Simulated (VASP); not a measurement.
# TaCu2N2 in VASP: work function with PBE

Aim: the work function of TaCu2N2 with PBE.

All numbers are computed with VASP 6.6.1; they aren't measurements. Logs are shortened: lines on timing, memory, paths and dates and some standing lists are left out, and cuts for length are marked.

## (1) The cell of the first run

The cell holds a slab with vacuum, 5 atoms: a = 3.136 Å, b = 3.136 Å, c = 20.813 Å, α = 90.00°, β = 90.00°, γ = 120.00°.

## (2) Work function, PBE (the (0 0 1) slab of TaCuN2, cut from the database cell, not relaxed)

The input, INCAR:

```
SYSTEM = TaCu2N2
PREC = Accurate ; ENCUT = 520
EDIFF = 1E-6 ; ISMEAR = 0
SIGMA = 0.05 ; LREAL = .FALSE.
LASPH = .TRUE. ; NELM = 100
ALGO = Fast ; ISIF = 2
LWAVE = .FALSE. ; LCHARG = .TRUE.
LDIPOL = .TRUE. ; IDIPOL = 3
DIPOL = 0.5 0.5 0.500 ; GGA = PE
LELF = .TRUE. ; LVHAR = .TRUE.
LVACPOTAV = .TRUE.
```

The input, KPOINTS:

```
Automatic mesh
0
G
  10 10 1
  0 0 0
```

The input, POSCAR:

```
TaCu2N2
1.0
    3.1360018766      0.0000000000      0.0000000000
   -1.5680009383      2.7158572914      0.0000000000
    0.0000000000      0.0000000000     20.8126700000
Cu N Ta
2 2 1
Direct
    0.6666666667      0.3333333333      0.3603574169
    0.3333333333      0.6666666667      0.6396425831
    0.6666666667      0.3333333333      0.4600622212
    0.3333333333      0.6666666667      0.5399377788
    0.0000000000      0.0000000000      0.5000000000
```

Potentials or basis: VASP PAW PBE potentials, release 64 (Cu, N, Ta_pv).

Launch:

```console
$ cat potpaw_PBE.64/Cu/POTCAR potpaw_PBE.64/N/POTCAR potpaw_PBE.64/Ta_pv/POTCAR > POTCAR
$ mpirun -np 1 vasp_std > vasp.out
```

OUTCAR:

```text
SYSTEM = TaCu2N2
   PREC = Accurate
   ENCUT = 520
   EDIFF = 1E-6
   ISMEAR = 0
   LREAL = .FALSE.
   LASPH = .TRUE.
   NELM = 100
   ISIF = 2
   GGA = PE

 ion  position               nearest neighbor table
   1  0.667  0.333  0.360-   3 2.08
   2  0.333  0.667  0.640-   4 2.08
   3  0.667  0.333  0.460-   5 1.99   5 1.99   5 1.99   1 2.08
   4  0.333  0.667  0.540-   5 1.99   5 1.99   5 1.99   2 2.08
   5  0.000  0.000  0.500-   3 1.99   4 1.99   4 1.99   3 1.99   3 1.99   4 1.99

  LATTYP: Found a hexagonal cell.
 ALAT       =     3.1360018766
 C/A-ratio  =     6.6366892684

  Lattice vectors:

 A1 = (   3.1360018766,   0.0000000000,   0.0000000000)
 A2 = (  -1.5680009383,   2.7158572914,   0.0000000000)
 A3 = (   0.0000000000,   0.0000000000,  20.8126700000)

Analysis of symmetry for initial positions (statically):
=====================================================================
 Subroutine PRICEL returns:
 Original cell was already a primitive cell.

 Routine SETGRP: Setting up the symmetry group for a
 hexagonal supercell.

 Subroutine GETGRP returns: Found 12 space group operations
 (whereof 12 operations were pure point group operations)
 out of a pool of 24 trial point group operations.

The static configuration has the point symmetry D_3d.

Analysis of symmetry for dynamics (positions and initial velocities):
=====================================================================
 Subroutine PRICEL returns:
 Original cell was already a primitive cell.

 Routine SETGRP: Setting up the symmetry group for a
 hexagonal supercell.

 Subroutine GETGRP returns: Found 12 space group operations
 (whereof 12 operations were pure point group operations)
 out of a pool of 24 trial point group operations.

The dynamic configuration has the point symmetry D_3d.

 Subroutine INISYM returns: Found 12 space group operations
 (whereof 12 operations are pure point group operations),
 and found     1 'primitive' translations

----------------------------------------------------------------------------------------

                                     Primitive cell

  volume of cell :     177.2601

  direct lattice vectors                    reciprocal lattice vectors
     3.136001877  0.000000000  0.000000000     0.318877360  0.184103930  0.000000000
    -1.568000938  2.715857291  0.000000000     0.000000000  0.368207860  0.000000000
     0.000000000  0.000000000 20.812670000     0.000000000  0.000000000  0.048047656

  length of vectors
     3.136001877  3.136001877 20.812670000     0.368207860  0.368207860  0.048047656

  position of ions in fractional coordinates (direct lattice)
     0.666666667  0.333333333  0.360357417
     0.333333333  0.666666667  0.639642583
     0.666666667  0.333333333  0.460062221
     0.333333333  0.666666667  0.539937779
     0.000000000  0.000000000  0.500000000

  ion indices of the primitive-cell ions
   primitive index   ion index
                 1           1
                 2           2
                 3           3
                 4           4
                 5           5

----------------------------------------------------------------------------------------

 KPOINTS: Automatic mesh

Automatic generation of k-mesh.
 Grid dimensions read from file:
 generate k-points for:   10   10    1

 Generating k-lattice:

  Cartesian coordinates                     Fractional coordinates (reciprocal lattice)
     0.031887736  0.018410393  0.000000000     0.100000000  0.000000000  0.000000000
     0.000000000  0.036820786  0.000000000     0.000000000  0.100000000  0.000000000
     0.000000000  0.000000000  0.048047656     0.000000000  0.000000000  1.000000000

  Length of vectors
     0.036820786  0.036820786  0.048047656

  Shift w.r.t. Gamma in fractional coordinates (k-lattice)
     0.000000000  0.000000000  0.000000000

 Subroutine IBZKPT returns following result:
 ===========================================

 Found     14 irreducible k-points:

 Following reciprocal coordinates:
            Coordinates               Weight
  0.000000  0.000000  0.000000      1.000000
  0.100000  0.000000  0.000000      6.000000
  0.200000  0.000000  0.000000      6.000000
  0.300000  0.000000  0.000000      6.000000
  0.400000  0.000000  0.000000      6.000000
  0.500000  0.000000  0.000000      3.000000
  0.100000  0.100000  0.000000      6.000000
  0.200000  0.100000  0.000000     12.000000
  0.300000  0.100000  0.000000     12.000000
  0.400000  0.100000  0.000000     12.000000
  0.200000  0.200000  0.000000      6.000000
  0.300000  0.200000  0.000000     12.000000
  0.400000  0.200000  0.000000      6.000000
  0.300000  0.300000  0.000000      6.000000
   k-points           NKPTS =     14   k-points in BZ     NKDIM =     14   number of bands    NBANDS=     25
   number of dos      NEDOS =    301   number of ions     NIONS =      5
   total plane-waves  NPLWV =  92160
   dimension x,y,z NGX =    24 NGY =   24 NGZ =  160
   dimension x,y,z NGXF=    48 NGYF=   48 NGZF=  320
   ions per type =               2   2   1
   NGX,Y,Z   is equivalent  to a cutoff of  12.72, 12.72, 12.78 a.u.
   NGXF,Y,Z  is equivalent  to a cutoff of  25.45, 25.45, 25.56 a.u.
 SYSTEM =  TaCu2N2
   PREC   = accura    normal or accurate (medium, high low for compatibility)
   ISTART =      0    job   : 0-new  1-cont  2-samecut
   ICHARG =      2    charge: 1-file 2-atom 10-const
   ISPIN  =      1    spin polarized calculation?
   LNONCOLLINEAR =      F non collinear calculations
   LSORBIT =      F    spin-orbit coupling
   LASPH  =      T    aspherical Exc in radial PAW
   ENCUT  =  520.0 eV  38.22 Ry    6.18 a.u.   5.83  5.83 38.70*2*pi/ulx,y,z
   NELM   =    100;   NELMIN=  2; NELMDL= -5     # of ELM steps
   EDIFF  = 0.1E-05   stopping-criterion for ELM
   LREAL  =      F    real-space projection
   EDIFFG = 0.1E-04   stopping-criterion for IOM
   NSW    =      0    number of steps for IOM
   IBRION =     -1    ionic relax: 0-MD 1-quasi-New 2-CG
   NFREE  =      0    steps in history (QN), initial steepest desc. (CG)
   ISIF   =      2    stress and relaxation
   ISYM   =      2    0-nonsym 1-usesym 2-fastsym
   POTIM  = 0.5000    time-step for ionic-motion
   TEBEG  =    0.0;   TEEND  =   0.0 temperature during run
   PSTRESS=    0.0 pullay stress
   NELECT =      43.0000    total number of electrons
   NUPDOWN=      -1.0000    fix difference up-down
   EMIN   =  10.00;   EMAX   =-10.00  energy-range for DOS
   EFERMI =   0.00;   METHOD = LEGACY
   ISMEAR =     0;   SIGMA  =   0.05  broadening in eV -4-tet -1-fermi 0-gaus
   EFERMI_NEDOS =   21; number of points for ismear=-14 and -15
   IALGO  =     68    algorithm
   IMIX   =      4    mixing-type and parameters
     AMIX     =   0.40;   BMIX     =  1.00
     AMIX_MAG =   1.60;   BMIX_MAG =  1.00
  volume/ion in A,a.u.               =      35.45       239.24
  Fermi-wavevector in a.u.,A,eV,Ry     =   1.021004  1.929417 14.183372  1.042448
  Thomas-Fermi vector in A             =   2.154604
   LORBIT       =      0    0 simple, 1 ext, 2 COOP (PROOUT), +10 PAW based schemes
   GGA     = PE    functional components
   LHFCALC =     F    Hartree Fock is set to
   AEXX    =    0.0000 exact exchange contribution
   IVDW    =     0    specifies the selected vdW correction
   LEPSILON=     F    determine dielectric tensor
   LRPA    =     F    only Hartree local field effects (RPA)
 non-spin polarized calculation
 RMM-DIIS sequential band-by-band and
 Gauss-broadening in eV      SIGMA  =   0.05
  energy-cutoff  :      520.00
  volume of cell :      177.26
 maximum number of plane-waves:      4802
 NGX is ok and might be reduce to    24
   NGX = 11   NGY = 11   NGZ = 77

 number of electron      42.9999971 magnetization

 dipolmoment           0.000000      0.000000     -0.000000 electrons x Angstroem

 Free energy of the ion-electron system (eV)
  ---------------------------------------------------
  ext. energy  EPLUGINS =         0.00000000
  ---------------------------------------------------
  free energy    TOTEN  =       -34.03663724 eV

  energy without entropy =      -34.03317934  energy(sigma->0) =      -34.03490829

 E-fermi :  -1.1205     XC(G=0):  -5.0852

 val. band max:       -1.1427817474   @ k =   0.1000   0.1000   0.0000
 cond. band min:      -1.1046812174   @ k =   0.3000   0.0000   0.0000
 fundamental gap:      0.0381005300
 Fermi energy:        -1.1205015069

 k-point     1 :       0.0000    0.0000    0.0000
  band No.  band energies     occupation
      1     -36.0926      2.00000
      2     -35.7876      2.00000
      3     -35.7876      2.00000
      4     -18.0020      2.00000
      5     -14.0545      2.00000
      6      -7.8680      2.00000
[... 17 lines left out ...]
     24       0.5129      0.00000
     25       0.5131      0.00000

 k-point     2 :       0.1000    0.0000    0.0000
  band No.  band energies     occupation
      1     -36.0808      2.00000
      2     -35.8660      2.00000
      3     -35.8037      2.00000
      4     -17.7529      2.00000
      5     -14.2664      2.00000
      6      -7.7615      2.00000
[... 17 lines left out ...]
     24       0.9220      0.00000
     25       1.0858      0.00000

 k-point     3 :       0.2000    0.0000    0.0000
  band No.  band energies     occupation
      1     -36.0693      2.00000
      2     -36.0459      2.00000
      3     -35.8457      2.00000
      4     -17.0983      2.00000
      5     -14.7382      2.00000
      6      -7.7140      2.00000
[... 272 lines left out ...]
 k-point    13 :       0.4000    0.2000    0.0000
  band No.  band energies     occupation
      1     -36.4604      2.00000
      2     -36.1280      2.00000
      3     -35.9575      2.00000
      4     -15.7982      2.00000
      5     -14.7985      2.00000
      6      -7.7777      2.00000
[... 17 lines left out ...]
     24       1.9660      0.00000
     25       3.0384      0.00000

 k-point    14 :       0.3000    0.3000    0.0000
  band No.  band energies     occupation
      1     -36.3835      2.00000
      2     -36.2356      2.00000
      3     -35.9540      2.00000
      4     -15.4198      2.00000
      5     -15.1340      2.00000
      6      -6.9480      2.00000
[... 17 lines left out ...]
     24       1.8941      0.00000
     25       3.1294      0.00000

------------------------ aborting loop because EDIFF is reached ----------------------------------------

  FORCE on cell =-STRESS in cart. coord.  units (eV):
  Direction    XX          YY          ZZ          XY          YZ          ZX
  --------------------------------------------------------------------------------------
  -------------------------------------------------------------------------------------
  Total        6.9690130      6.9690130      5.3182567      0.0000000      0.0000000      0.0000000
  in kB       62.9898828     62.9898828     48.0694131      0.0000000      0.0000000      0.0000000
  external PRESSURE =      58.0163929 kB  Pullay stress =       0.0000000 kB

 VOLUME and BASIS-vectors are now :
 -----------------------------------------------------------------------------
  energy-cutoff  :      520.00
  volume of cell :      177.26
      direct lattice vectors                 reciprocal lattice vectors
     3.136001877  0.000000000  0.000000000     0.318877360  0.184103930  0.000000000
    -1.568000938  2.715857291  0.000000000     0.000000000  0.368207860  0.000000000
     0.000000000  0.000000000 20.812670000     0.000000000  0.000000000  0.048047656

 POSITION                                       TOTAL-FORCE (eV/Angst)
 -----------------------------------------------------------------------------------
      1.56800      0.90529      7.50000         0.000000     -0.000000      0.816472
     -0.00000      1.81057     13.31267         0.000000      0.000000     -0.816472
      1.56800      0.90529      9.57512         0.000000      0.000000     -6.093643
     -0.00000      1.81057     11.23755        -0.000000     -0.000000      6.093643
      0.00000      0.00000     10.40634        -0.000000      0.000000      0.000000
 -----------------------------------------------------------------------------------
    total drift:                                0.000000     -0.000000      0.000000

  FREE ENERGIE OF THE ION-ELECTRON SYSTEM (eV)
  ---------------------------------------------------
  free  energy   TOTEN  =       -34.0366372414 eV

  energy  without entropy=      -34.0331793431  energy(sigma->0) =      -34.03490829

 vacuum level on the upper side and lower side of the slab         3.655         3.655
```

Wall time 1.9 min (1 thread of Intel Xeon Platinum 8259CL at 2.50GHz (Skylake/Cascade Lake), shared host); peak memory 0.32 GiB.

What came out:

```yaml
Free_energy: -34.0366 eV
Largest_force: 6.094 eV/Å
Band_gap_on_the_k_mesh: none (metal or under the smearing width)
Work_function_of_the_upper_face: 4.78 eV
Work_function_of_the_lower_face: 4.78 eV
```

Forces in eV/Å, atoms in the order of the input:
```
Cu   0.000  0.000  0.816
Cu   0.000  0.000 -0.816
N    0.000  0.000 -6.094
N    0.000  0.000  6.094
Ta   0.000  0.000  0.000
```

Caveat: the run has no spin polarisation.
